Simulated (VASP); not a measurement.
# LaSb (P1) in VASP: a series of runs

Runs on LaSb. Level: PBEsol. Tasks: single point.

All numbers are computed with VASP 6.6.1; they aren't measurements. Logs are shortened: lines on timing, memory, paths and dates and some standing lists are left out, and cuts for length are marked.

## Step 1: The cell of the first run

The typed cell holds 4 atoms: a = 9.178 Å, b = 4.589 Å, c = 4.589 Å, α = 60.00°, β = 60.00°, γ = 60.00°.

## Step 2: Single point, PBEsol

Input file INCAR:

```
SYSTEM = LaSb
PREC     = Accurate       ! precision mode
ENCUT    = 520            ! plane-wave cutoff, eV
EDIFF    = 1E-6           ! SCF threshold, eV
ISMEAR   = -1             ! smearing method
SIGMA    = 0.08           ! smearing width, eV
LREAL    = .False.        ! projectors in reciprocal space
LASPH    = .True.         ! aspherical terms in the spheres
NELM     = 60             ! most SCF steps
ALGO     = Normal         ! electronic algorithm
ISIF     = 2              ! what is computed and relaxed
LWAVE    = .False.        ! write WAVECAR
LCHARG   = .True.         ! write CHGCAR
GGA      = PS             ! functional
LELF     = .True.         ! ELF
LVHAR    = .True.       
NBANDS   = 24             ! bands
```

Input file KPOINTS:

```
regular mesh
0
Gamma
  3 5 5
  0 0 0
```

Input file POSCAR:

```
LaSb
1.0
    0.0000000000      6.4900000000      6.4900000000
    3.2450000000      0.0000000000      3.2450000000
    3.2450000000      3.2450000000      0.0000000000
La Sb
2 2
Direct
    0.0027620185     -0.0039107858      0.0015915254
    0.4988818952     -0.0011246533     -0.0011440678
    0.2528860555      0.5060174114      0.4952149461
    0.7452385208      0.4997272727      0.5042745763
```

Potentials or basis: VASP PAW PBE potentials, release 64 (La, Sb).

Started as:

```sh
cat potpaw_PBE.64/La/POTCAR potpaw_PBE.64/Sb/POTCAR > POTCAR
mpirun -np 1 vasp_std > vasp.out
```

OUTCAR:

```text
SYSTEM = LaSb
   PREC = Accurate
   ENCUT = 520
   EDIFF = 1E-6
   ISMEAR = -1
   LREAL = .False.
   LASPH = .True.
   NELM = 60
   ISIF = 2
   GGA = PS

 ion  position               nearest neighbor table
   1  0.003  0.996  0.002-   3 3.23   3 3.23   4 3.27   3 3.28   4 3.28   4 3.29
   2  0.499  0.999  0.999-   3 3.20   4 3.22   4 3.22   3 3.23   4 3.24   3 3.26
   3  0.253  0.506  0.495-   2 3.20   1 3.23   2 3.23   1 3.23   2 3.26   1 3.28
   4  0.745  0.500  0.504-   2 3.22   2 3.22   2 3.24   1 3.27   1 3.28   1 3.29

  LATTYP: Found a trigonal (rhomboedric) cell.
 ALAT       =     7.9485942153
 COS(alpha) =     0.8333333333

  Lattice vectors:

 A1 = (   3.2450000000,  -3.2450000000,  -6.4900000000)
 A2 = (   6.4900000000,  -3.2450000000,  -3.2450000000)
 A3 = (   3.2450000000,  -6.4900000000,  -3.2450000000)

Analysis of symmetry for initial positions (statically):
=====================================================================
 Subroutine PRICEL returns:
 Original cell was already a primitive cell.

 Routine SETGRP: Setting up the symmetry group for a
 trigonal (rhombohedral) supercell.

 Subroutine GETGRP returns: Found  1 space group operations
 (whereof  1 operations were pure point group operations)
 out of a pool of 12 trial point group operations.

The static configuration has the point symmetry C_1 .

Analysis of symmetry for dynamics (positions and initial velocities):
=====================================================================
 Subroutine PRICEL returns:
 Original cell was already a primitive cell.

 Routine SETGRP: Setting up the symmetry group for a
 trigonal (rhombohedral) supercell.

 Subroutine GETGRP returns: Found  1 space group operations
 (whereof  1 operations were pure point group operations)
 out of a pool of 12 trial point group operations.

The dynamic configuration has the point symmetry C_1 .

 Subroutine INISYM returns: Found  1 space group operations
 (whereof  1 operations are pure point group operations),
 and found     1 'primitive' translations

----------------------------------------------------------------------------------------

                                     Primitive cell

  volume of cell :     136.6797

  direct lattice vectors                    reciprocal lattice vectors
     0.000000000  6.490000000  6.490000000    -0.077041602  0.077041602  0.077041602
     3.245000000  0.000000000  3.245000000     0.154083205 -0.154083205  0.154083205
     3.245000000  3.245000000  0.000000000     0.154083205  0.154083205 -0.154083205

  length of vectors
     9.178246020  4.589123010  4.589123010     0.133439970  0.266879940  0.266879940

  position of ions in fractional coordinates (direct lattice)
     0.002762019  0.996089214  0.001591525
     0.498881895  0.998875347  0.998855932
     0.252886055  0.506017411  0.495214946
     0.745238521  0.499727273  0.504274576

  ion indices of the primitive-cell ions
   primitive index   ion index
                 1           1
                 2           2
                 3           3
                 4           4

----------------------------------------------------------------------------------------

 KPOINTS: regular mesh

Automatic generation of k-mesh.
 Grid dimensions read from file:
 generate k-points for:    3    5    5

 Generating k-lattice:

  Cartesian coordinates                     Fractional coordinates (reciprocal lattice)
    -0.025680534  0.025680534  0.025680534     0.333333333  0.000000000  0.000000000
     0.030816641 -0.030816641  0.030816641     0.000000000  0.200000000  0.000000000
     0.030816641  0.030816641 -0.030816641     0.000000000  0.000000000  0.200000000

  Length of vectors
     0.044479990  0.053375988  0.053375988

  Shift w.r.t. Gamma in fractional coordinates (k-lattice)
     0.000000000  0.000000000  0.000000000

 -----------------------------------------------------------------------------
|                                                                             |
|           W    W    AA    RRRRR   N    N  II  N    N   GGGG   !!!           |
|           W    W   A  A   R    R  NN   N  II  NN   N  G    G  !!!           |
|           W    W  A    A  R    R  N N  N  II  N N  N  G       !!!           |
|           W WW W  AAAAAA  RRRRR   N  N N  II  N  N N  G  GGG   !            |
|           WW  WW  A    A  R   R   N   NN  II  N   NN  G    G                |
|           W    W  A    A  R    R  N    N  II  N    N   GGGG   !!!           |
|                                                                             |
|     Your reciprocal lattice and k-lattice belong to different lattice       |
|     classes:                                                                |
|                                                                             |
|        The reciprocal lattice is rhombohedral (trigonal),                   |
|        whereas your k-lattice is base-centered monoclinic.                  |
|                                                                             |
|     Results are often still useful ...                                      |
|                                                                             |
 -----------------------------------------------------------------------------

 WARNING: IBZKPT: internal override: KBLOWUP is changed to .FALSE.
      ... skipping the blow-up phase ...

 Subroutine IBZKPT returns following result:
 ===========================================

 Found     38 irreducible k-points:

 Following reciprocal coordinates:
            Coordinates               Weight
  0.000000  0.000000  0.000000      1.000000
  0.333333  0.000000  0.000000      2.000000
  0.000000  0.200000  0.000000      2.000000
  0.333333  0.200000  0.000000      2.000000
 -0.333333  0.200000  0.000000      2.000000
  0.000000  0.400000  0.000000      2.000000
[... 16 lines left out ...]
 -0.333333 -0.200000  0.200000      2.000000
  0.000000  0.000000  0.400000      2.000000
 [... further k-points ...]
   k-points           NKPTS =     38   k-points in BZ     NKDIM =     38   number of bands    NBANDS=     24
   number of dos      NEDOS =    301   number of ions     NIONS =      4
   total plane-waves  NPLWV =  90720
   dimension x,y,z NGX =    70 NGY =   36 NGZ =   36
   dimension x,y,z NGXF=   140 NGYF=   72 NGZF=   72
   ions per type =               2   2
   NGX,Y,Z   is equivalent  to a cutoff of  12.68, 13.04, 13.04 a.u.
   NGXF,Y,Z  is equivalent  to a cutoff of  25.36, 26.08, 26.08 a.u.
 SYSTEM =  LaSb
   PREC   = accura    normal or accurate (medium, high low for compatibility)
   ISTART =      0    job   : 0-new  1-cont  2-samecut
   ICHARG =      2    charge: 1-file 2-atom 10-const
   ISPIN  =      1    spin polarized calculation?
   LNONCOLLINEAR =      F non collinear calculations
   LSORBIT =      F    spin-orbit coupling
   LASPH  =      T    aspherical Exc in radial PAW
   ENCUT  =  520.0 eV  38.22 Ry    6.18 a.u.  17.07  8.53  8.53*2*pi/ulx,y,z
   NELM   =     60;   NELMIN=  2; NELMDL= -5     # of ELM steps
   EDIFF  = 0.1E-05   stopping-criterion for ELM
   LREAL  =      F    real-space projection
   EDIFFG = 0.1E-04   stopping-criterion for IOM
   NSW    =      0    number of steps for IOM
   IBRION =     -1    ionic relax: 0-MD 1-quasi-New 2-CG
   NFREE  =      0    steps in history (QN), initial steepest desc. (CG)
   ISIF   =      2    stress and relaxation
   ISYM   =      2    0-nonsym 1-usesym 2-fastsym
   POTIM  = 0.5000    time-step for ionic-motion
   TEBEG  =    0.0;   TEEND  =   0.0 temperature during run
   PSTRESS=    0.0 pullay stress
   NELECT =      32.0000    total number of electrons
   NUPDOWN=      -1.0000    fix difference up-down
   EMIN   =  10.00;   EMAX   =-10.00  energy-range for DOS
   EFERMI =   0.00;   METHOD = LEGACY
   ISMEAR =    -1;   SIGMA  =   0.08  broadening in eV -4-tet -1-fermi 0-gaus
   EFERMI_NEDOS =   21; number of points for ismear=-14 and -15
   IALGO  =     38    algorithm
   IMIX   =      4    mixing-type and parameters
     AMIX     =   0.40;   BMIX     =  1.00
     AMIX_MAG =   1.60;   BMIX_MAG =  1.00
  volume/ion in A,a.u.               =      34.17       230.59
  Fermi-wavevector in a.u.,A,eV,Ry     =   1.008998  1.906729 13.851767  1.018076
  Thomas-Fermi vector in A             =   2.141899
   LORBIT       =      0    0 simple, 1 ext, 2 COOP (PROOUT), +10 PAW based schemes
   GGA     = PS    functional components
   LHFCALC =     F    Hartree Fock is set to
   AEXX    =    0.0000 exact exchange contribution
   IVDW    =     0    specifies the selected vdW correction
   LEPSILON=     F    determine dielectric tensor
   LRPA    =     F    only Hartree local field effects (RPA)
 non-spin polarized calculation
  energy-cutoff  :      520.00
  volume of cell :      136.68
 maximum number of plane-waves:      3721
 NGX is ok and might be reduce to    70
   NGX = 35   NGY = 17   NGZ = 17

 number of electron      32.0000000 magnetization

 Free energy of the ion-electron system (eV)
  ---------------------------------------------------
  ext. energy  EPLUGINS =         0.00000000
  ---------------------------------------------------
  free energy    TOTEN  =       -24.79566654 eV

  energy without entropy =      -24.78159028  energy(sigma->0) =      -24.78862841

 E-fermi :   6.6069     XC(G=0):  -9.5321

 val. band max:        6.3808563689   @ k =   0.0000   0.4000   0.4000
 cond. band min:       6.7106865523   @ k =  -0.3333   0.0000   0.4000
 fundamental gap:      0.3298301834
 Fermi energy:         6.6069360476

 k-point     1 :       0.0000    0.0000    0.0000
  band No.  band energies     occupation
      1     -25.9584      2.00000
      2     -25.8657      2.00000
      3      -9.8926      2.00000
      4      -9.5840      2.00000
      5      -9.5787      2.00000
      6      -9.5396      2.00000
[... 16 lines left out ...]
     23       8.5924      0.00000
     24       8.7040      0.00000

 k-point     2 :       0.3333    0.0000    0.0000
  band No.  band energies     occupation
      1     -25.9577      2.00000
      2     -25.8665      2.00000
      3      -9.8139      2.00000
      4      -9.6289      2.00000
      5      -9.5834      2.00000
      6      -9.5780      2.00000
[... 16 lines left out ...]
     23       8.7829      0.00000
     24       8.7884      0.00000

 k-point     3 :       0.0000    0.2000    0.0000
  band No.  band energies     occupation
      1     -25.9538      2.00000
      2     -25.8616      2.00000
      3      -9.8308      2.00000
      4      -9.6786      2.00000
      5      -9.6050      2.00000
      6      -9.6009      2.00000
[... 16 lines left out ...]
     23       8.8296      0.00000
     24       8.8360      0.00000

 k-point     4 :       0.3333    0.2000    0.0000
  band No.  band energies     occupation
      1     -25.9537      2.00000
      2     -25.8617      2.00000
      3      -9.8188      2.00000
      4      -9.6629      2.00000
      5      -9.6095      2.00000
      6      -9.6004      2.00000
[... 16 lines left out ...]
     23       8.6666      0.00000
     24       8.8091      0.00000

 k-point     5 :      -0.3333    0.2000    0.0000
  band No.  band energies     occupation
      1     -25.9533      2.00000
      2     -25.8622      2.00000
      3      -9.7590      2.00000
      4      -9.7231      2.00000
      5      -9.6075      2.00000
      6      -9.6020      2.00000
[... 451 lines left out ...]
 k-point    22 :       0.3333   -0.2000    0.2000
  band No.  band energies     occupation
      1     -25.9477      2.00000
      2     -25.8562      2.00000
      3      -9.7866      2.00000
      4      -9.7760      2.00000
      5      -9.6623      2.00000
      6      -9.6177      2.00000
[... 16 lines left out ...]
     23       8.7997      0.00000
     24       8.8398      0.00000

 k-point    23 :      -0.3333   -0.2000    0.2000
  band No.  band energies     occupation
      1     -25.9477      2.00000
      2     -25.8562      2.00000
      3      -9.7885      2.00000
      4      -9.7734      2.00000
      5      -9.6626      2.00000
      6      -9.6192      2.00000
[... 16 lines left out ...]
     23       8.8025      0.00000
     24       8.8498      0.00000

 k-point    24 :       0.0000    0.0000    0.4000
  band No.  band energies     occupation
      1     -25.9464      2.00000
      2     -25.8547      2.00000
      3      -9.8612      2.00000
      4      -9.7814      2.00000
      5      -9.6529      2.00000
      6      -9.6424      2.00000
[... 16 lines left out ...]
     23       8.8468      0.00000
     24       8.8497      0.00000

 [... further k-points ...]

------------------------ aborting loop because EDIFF is reached ----------------------------------------

  FORCE on cell =-STRESS in cart. coord.  units (eV):
  Direction    XX          YY          ZZ          XY          YZ          ZX
  --------------------------------------------------------------------------------------
  -------------------------------------------------------------------------------------
  Total       -0.8470657     -0.7696482     -0.7285797      0.1102396     -0.0580661      0.1060209
  in kB       -9.9294131     -9.0219152     -8.5405047      1.2922429     -0.6806587      1.2427901
  external PRESSURE =      -9.1639443 kB  Pullay stress =       0.0000000 kB

 VOLUME and BASIS-vectors are now :
 -----------------------------------------------------------------------------
  energy-cutoff  :      520.00
  volume of cell :      136.68
      direct lattice vectors                 reciprocal lattice vectors
     0.000000000  6.490000000  6.490000000    -0.077041602  0.077041602  0.077041602
     3.245000000  0.000000000  3.245000000     0.154083205 -0.154083205  0.154083205
     3.245000000  3.245000000  0.000000000     0.154083205  0.154083205 -0.154083205

 POSITION                                       TOTAL-FORCE (eV/Angst)
 -----------------------------------------------------------------------------------
      3.23747      0.02309      3.25024         0.101599     -0.165346     -0.057260
      6.48264      6.47903      6.47909         0.009935      0.075517      0.115282
      3.24900      3.24820      3.28326        -0.004311     -0.030293     -0.233292
      3.25799      6.47297      6.45821        -0.107223      0.120123      0.175270
 -----------------------------------------------------------------------------------
    total drift:                                0.000181      0.000071      0.000151

  FREE ENERGIE OF THE ION-ELECTRON SYSTEM (eV)
  ---------------------------------------------------
  free  energy   TOTEN  =       -24.7956665431 eV

  energy  without entropy=      -24.7815902820  energy(sigma->0) =      -24.78862841
```

Run time: 3.5 min. Hardware: 1 thread of Intel Xeon Platinum 8259CL at 2.50GHz (Skylake/Cascade Lake), shared host; peak memory 0.36 GiB.

What came out:

| Item | Value |
| --- | --- |
| Free energy | -24.7957 eV |
| Pressure | -0.9 GPa |
| Largest force | 0.238 eV/Å |
| Band gap on the k mesh | zero (bands 16 and 17 overlap by 0.42 eV) |

Forces in eV/Å, atoms in the order of the input:
```
La   0.102 -0.165 -0.057
La   0.010  0.076  0.115
Sb  -0.004 -0.030 -0.233
Sb  -0.107  0.120  0.175
```

Levels at points of the mesh, in eV from the Fermi level:
```
           k point  band 13  band 14  band 15  band 16  band 17  band 18  band 19  band 20
(0.00, 0.00, 0.00)    -1.69     0.19     0.19     0.19     1.21     1.21     1.21     1.84
```

Caveat: semilocal functionals underestimate gaps, and a narrow one can read as zero; the PAW data sets were made with another functional, which shifts forces and pressure a little; spin-orbit coupling is left out, which moves the levels of the heavy elements.

## Step 3: Single point, PBEsol

Input file INCAR:

```
  ALGO = Normal
  EDIFF = 1E-6
  ENCUT = 520
  GGA = PS
  ISIF = 2
  ISMEAR = -1
  LASPH = T
  LCHARG = F
  LREAL = F
  LWAVE = F
  NBANDS = 24
  NELM = 60
  PREC = Accurate
  SIGMA = 0.08
```

Input file KPOINTS:

```
k-points
0
Gamma
  3 5 5
```

Input file POSCAR:

```
LaSb
1.0
    0.0000000000      6.4900000000      6.4900000000
    3.2450000000      0.0000000000      3.2450000000
    3.2450000000      3.2450000000      0.0000000000
La Sb
2 2
Direct
    0.0051395223     -0.0073261941      0.0031687211
    0.4979803544     -0.0021298921     -0.0023607088
    0.2554167951      0.5114724191      0.4909731895
    0.7410240370      0.4993152542      0.5081047766
```

Potentials or basis: VASP PAW PBE potentials, release 64 (La, Sb).

Started as:

```sh
cat potpaw_PBE.64/La/POTCAR potpaw_PBE.64/Sb/POTCAR > POTCAR
mpirun -np 1 vasp_std > vasp.out
```

Wall time 4.4 min (1 thread of Intel Xeon Platinum 8259CL at 2.50GHz (Skylake/Cascade Lake), shared host); peak memory 0.36 GiB.

The run converged. Its results:

| Quantity | Value |
| --- | --- |
| Free energy | -24.7636 eV |
| Pressure | -0.8 GPa |
| Largest force | 0.455 eV/Å |
| Band gap on the k mesh | zero (bands 16 and 17 overlap by 0.39 eV) |

Forces in eV/Å, atoms in the order of the input:
```
La   0.187 -0.305 -0.106
La   0.025  0.141  0.228
Sb  -0.010 -0.053 -0.452
Sb  -0.202  0.217  0.330
```

Stress tensor (GPa, compression positive):
```
-0.99  0.14  0.13
 0.14 -0.85 -0.08
 0.13 -0.08 -0.67
```

Levels at points of the mesh, in eV from the Fermi level:
```csv
k point,band 14,band 15,band 16,band 17,band 18,band 19
"(0.00, 0.00, 0.00)",0.17,0.19,0.19,1.20,1.20,1.21
```

Caveat: semilocal functionals underestimate gaps, and a narrow one can read as zero; the PAW data sets were made with another functional, which shifts forces and pressure a little; spin-orbit coupling is left out, which moves the levels of the heavy elements.

The gap in the log of VASP goes by the Fermi energy; the results here count the filled bands.